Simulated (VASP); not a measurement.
# Li3Au in VASP: further runs, part 3 of 3

VASP 6.6.1. The steps go on from the part before.

## (5) Single point, r2SCAN

This run uses another cell than the first one, of 15.64 Å³/atom.

POSCAR reads:

```
Li3Au
1.0
    0.0000000000      3.1510000000      3.1510000000
    3.1510000000      0.0000000000      3.1510000000
    3.1510000000      3.1510000000      0.0000000000
Li Au
3 1
Direct
    0.2500000000      0.2500000000      0.2500000000
    0.7500000000      0.7500000000      0.7500000000
    0.5000000000      0.5000000000      0.5000000000
    0.0000000000      0.0000000000      0.0000000000
```

INCAR.step1 reads:

```
PREC = Accurate ; ENCUT = 830
ISMEAR = 0 ; SIGMA = 0.05
LREAL = F ; LASPH = T
NELM = 120 ; NBANDS = 18
GGA = PE ; ALGO = Normal
EDIFF = 1E-5 ; LWAVE = T
LCHARG = F ; GGA_COMPAT = F
```

INCAR.step2 reads:

```
PREC = Accurate ; ENCUT = 830
EDIFF = 1E-6 ; ISMEAR = 0
SIGMA = 0.05 ; LREAL = F
LASPH = T ; NELM = 120
ALGO = Normal ; ISIF = 2
LWAVE = F ; LCHARG = T
METAGGA = R2SCAN ; LMIXTAU = T
LELF = T ; LVHAR = T
NBANDS = 18 ; ISTART = 1
GGA_COMPAT = F
```

KPOINTS reads:

```
Automatic mesh
0
Gamma
  10 10 10
```

Potentials or basis: VASP PAW PBE potentials, release 64 (Li_sv, Au).

On the command line:

```
$ cat potpaw_PBE.64/Li_sv/POTCAR potpaw_PBE.64/Au/POTCAR > POTCAR
$ cp INCAR.step1 INCAR
$ mpirun -np 1 vasp_std > vasp.out
$ cp INCAR.step2 INCAR
$ mpirun -np 1 vasp_std > vasp.out
```

Wall time 4.2 min (1 thread of Intel Xeon 6975P-C (Granite Rapids), shared host); peak memory 0.34 GiB.

Results (log left out):

```
Free energy            : -59.3688 eV
Pressure               : -1.1 GPa
Band gap on the k mesh : zero (bands 10 and 11 overlap by 4.92 eV)
```

Levels at points of the mesh, in eV from the Fermi level:
```tsv
k point	band 7	band 8	band 9	band 10	band 11	band 12	band 13	band 14
(0.00, 0.00, 0.00)	-4.74	-4.36	-4.36	4.22	4.22	4.22	6.31	6.31
(0.50, 0.00, 0.00)	-4.24	-4.24	-3.83	-2.21	3.16	3.16	4.92	4.92
(0.50, 0.50, 0.00)	-4.25	-4.19	-3.35	-1.43	0.09	0.09	4.18	6.78
```

Caveat: the PAW data sets were made with another functional, which shifts forces and pressure a little; spin-orbit coupling is left out, which moves the levels of the heavy elements.

## (6) Single point, LDA

This run uses another cell than the first one, of 15.64 Å³/atom.

INCAR reads:

```
SYSTEM = Li3Au
PREC     = Accurate       ! precision mode
ENCUT    = 750            ! plane-wave cutoff, eV
EDIFF    = 1E-6           ! SCF threshold, eV
ISMEAR   = 0              ! smearing method
SIGMA    = 0.05           ! smearing width, eV
LREAL    = .FALSE.        ! projectors in reciprocal space
LASPH    = .TRUE.         ! aspherical terms in the spheres
NELM     = 120            ! most SCF steps
ALGO     = Normal         ! electronic algorithm
ISIF     = 2              ! what is computed and relaxed
LWAVE    = .FALSE.        ! write WAVECAR
LCHARG   = .FALSE.        ! write CHGCAR
NBANDS   = 18             ! bands
GGA_COMPAT= .FALSE.
```

KPOINTS reads:

```
Automatic mesh
0
G
  10 10 10
  0 0 0
```

POSCAR, as its differences from that of step 5:

```diff
@@ -11,2 +11,2 @@
     0.5000000000      0.5000000000      0.5000000000
-    0.0000000000      0.0000000000      0.0000000000
+    0.0158679784      0.0158679784     -0.0158679784
```

Potentials or basis: VASP PAW LDA potentials, release 64 (Li_sv, Au).

On the command line:

```
$ cat potpaw_LDA.64/Li_sv/POTCAR potpaw_LDA.64/Au/POTCAR > POTCAR
$ mpirun -np 1 vasp_std > vasp.out
```

OUTCAR:

```text
SYSTEM = Li3Au
   PREC = Accurate
   ENCUT = 750
   EDIFF = 1E-6
   ISMEAR = 0
   LREAL = .FALSE.
   LASPH = .TRUE.
   NELM = 120
   ISIF = 2

 ion  position               nearest neighbor table
   1  0.250  0.250  0.250-   4 2.67   4 2.67   4 2.79   4 2.79
   2  0.750  0.750  0.750-   4 2.67   4 2.67   4 2.79   4 2.79
   3  0.500  0.500  0.500-   4 3.05
   4  0.016  0.016  0.984-   2 2.67   2 2.67   1 2.67   1 2.67   2 2.79   2 2.79   1 2.79   1 2.79
                             3 3.05

  LATTYP: Found a face centered cubic cell.
 ALAT       =     6.3020000000

  Lattice vectors:

 A1 = (   0.0000000000,   3.1510000000,   3.1510000000)
 A2 = (   3.1510000000,   0.0000000000,   3.1510000000)
 A3 = (   3.1510000000,   3.1510000000,   0.0000000000)

Analysis of symmetry for initial positions (statically):
=====================================================================
 Subroutine PRICEL returns:
 Original cell was already a primitive cell.

 Routine SETGRP: Setting up the symmetry group for a
 face centered cubic supercell.

 Subroutine GETGRP returns: Found  8 space group operations
 (whereof  8 operations were pure point group operations)
 out of a pool of 48 trial point group operations.

The static configuration has the point symmetry C_4v.

Analysis of symmetry for dynamics (positions and initial velocities):
=====================================================================
 Subroutine PRICEL returns:
 Original cell was already a primitive cell.

 Routine SETGRP: Setting up the symmetry group for a
 face centered cubic supercell.

 Subroutine GETGRP returns: Found  8 space group operations
 (whereof  8 operations were pure point group operations)
 out of a pool of 48 trial point group operations.

The dynamic configuration has the point symmetry C_4v.

 Subroutine INISYM returns: Found  8 space group operations
 (whereof  8 operations are pure point group operations),
 and found     1 'primitive' translations

[... 121 lines left out ...]
  Thomas-Fermi vector in A             =   2.255972
   LORBIT       =      0    0 simple, 1 ext, 2 COOP (PROOUT), +10 PAW based schemes
   GGA     = CA    functional components
   LHFCALC =     F    Hartree Fock is set to
   AEXX    =    0.0000 exact exchange contribution
   IVDW    =     0    specifies the selected vdW correction
   LEPSILON=     F    determine dielectric tensor
   LRPA    =     F    only Hartree local field effects (RPA)
 non-spin polarized calculation
 Gauss-broadening in eV      SIGMA  =   0.05
  energy-cutoff  :      750.00
  volume of cell :       62.57
 maximum number of plane-waves:      2954
   NGX = 19   NGY = 19   NGZ = 19

 number of electron      19.9999996 magnetization

 Free energy of the ion-electron system (eV)
  ---------------------------------------------------
  ext. energy  EPLUGINS =         0.00000000
  ---------------------------------------------------
  free energy    TOTEN  =       -12.13075699 eV

  energy without entropy =      -12.12967026  energy(sigma->0) =      -12.13021362

 E-fermi :   3.4815     XC(G=0):  -9.3348

 val. band max:        3.4739004345   @ k =   0.5000   0.4000   0.0000
 cond. band min:       3.4829371587   @ k =   0.0000   0.5000   0.4000
 fundamental gap:      0.0090367241
 Fermi energy:         3.4814952062

 k-point     1 :       0.0000    0.0000    0.0000
  band No.  band energies     occupation
      1     -41.9553      2.00000
      2     -41.3636      2.00000
      3     -41.3493      2.00000
      4      -2.4250      2.00000
      5      -0.9826      2.00000
      6      -0.9824      2.00000
[... 481 lines left out ...]
      5      -0.9692      2.00000
      6      -0.9297      2.00000
[... 10 lines left out ...]
     17      10.2720      0.00000
     18      11.4070      0.00000

 [... further k-points ...]

------------------------ aborting loop because EDIFF is reached ----------------------------------------

  FORCE on cell =-STRESS in cart. coord.  units (eV):
  Direction    XX          YY          ZZ          XY          YZ          ZX
  --------------------------------------------------------------------------------------
  -------------------------------------------------------------------------------------
  Total       -1.2908668     -1.2908668     -1.3067317      0.0000000      0.0000000      0.0000000
  in kB      -33.0534514    -33.0534514    -33.4596818      0.0000000      0.0000000      0.0000000
  external PRESSURE =     -33.1888615 kB  Pullay stress =       0.0000000 kB

 VOLUME and BASIS-vectors are now :
 -----------------------------------------------------------------------------
  energy-cutoff  :      750.00
  volume of cell :       62.57
      direct lattice vectors                 reciprocal lattice vectors
     0.000000000  3.151000000  3.151000000    -0.158679784  0.158679784  0.158679784
     3.151000000  0.000000000  3.151000000     0.158679784 -0.158679784  0.158679784
     3.151000000  3.151000000  0.000000000     0.158679784  0.158679784 -0.158679784

 POSITION                                       TOTAL-FORCE (eV/Angst)
 -----------------------------------------------------------------------------------
      1.57550      1.57550      1.57550         0.000000      0.000000      0.100463
      4.72650      4.72650      4.72650         0.000000      0.000000      0.100463
      3.15100      3.15100      3.15100         0.000000      0.000000     -0.021334
      3.15100      3.15100      0.10000         0.000000      0.000000     -0.179593
 -----------------------------------------------------------------------------------
    total drift:                               -0.000000     -0.000000      0.000413

  FREE ENERGIE OF THE ION-ELECTRON SYSTEM (eV)
  ---------------------------------------------------
  free  energy   TOTEN  =       -12.1307569870 eV

  energy  without entropy=      -12.1296702553  energy(sigma->0) =      -12.13021362
```

stdout:

```text
POSCAR found type information on POSCAR LiAu
 POSCAR found :  2 types and       4 ions
 scaLAPACK will be used
 LDA part: xc-table for (Slater(with rela. corr.)+CA(PZ))
 , standard interpolation
 POSCAR, INCAR and KPOINTS ok, starting setup
 FFT: planning ... GRIDC
 FFT: planning ... GRID_SOFT
 FFT: planning ... GRID
 WAVECAR not read
 entering main loop
```

Wall time 62 s (1 thread of Intel Xeon 6975P-C (Granite Rapids), shared host); peak memory 0.32 GiB.

Results:

| Property | Result |
| --- | --- |
| Free energy | -12.1308 eV |
| Pressure | -3.3 GPa |
| Largest force | 0.180 eV/Å |
| Band gap on the k mesh | zero (bands 10 and 11 overlap by 4.61 eV) |

Forces in eV/Å, atoms in the order of the input:
```
Li   0.000  0.000  0.100
Li   0.000  0.000  0.100
Li   0.000  0.000 -0.021
Au   0.000  0.000 -0.180
```

Caveat: the cell stands under tension; spin-orbit coupling is left out, which moves the levels of the heavy elements.

## (7) Overview

```tsv
level	potentials or basis	cell	cutoff (eV)	gap on the mesh (eV)	pressure (GPa)
LDA	VASP PAW LDA potentials, release 64 (Li_sv, Au)	a = 4.221 Å, angles 60.0°, 4 atoms, atomic positions A	750	none	3.0
LDA	VASP PAW LDA potentials, release 64 (Li_sv, Au)	a = 4.456 Å, angles 60.0°, 4 atoms, atomic positions A	750	none	-3.4
r2SCAN	VASP PAW PBE potentials, release 64 (Li_sv, Au)	a = 4.456 Å, angles 60.0°, 4 atoms, atomic positions A	830	none	-1.1
LDA	VASP PAW LDA potentials, release 64 (Li_sv, Au)	a = 4.456 Å, angles 60.0°, 4 atoms, atomic positions B	750	none	-3.3
```

Alike in all rows: task single point; no spin polarisation; k mesh 10 × 10 × 10; smearing gaussian 0.05 eV.

Caveats: spin-orbit coupling is left out, which moves the levels of the heavy elements; the cell stands under tension (at least some runs); the cell stands under pressure (at least some runs); the PAW data sets were made with another functional, which shifts forces and pressure a little (at least some runs).

Total energies depend on the potentials used, so only differences within one code and one set of settings carry meaning.
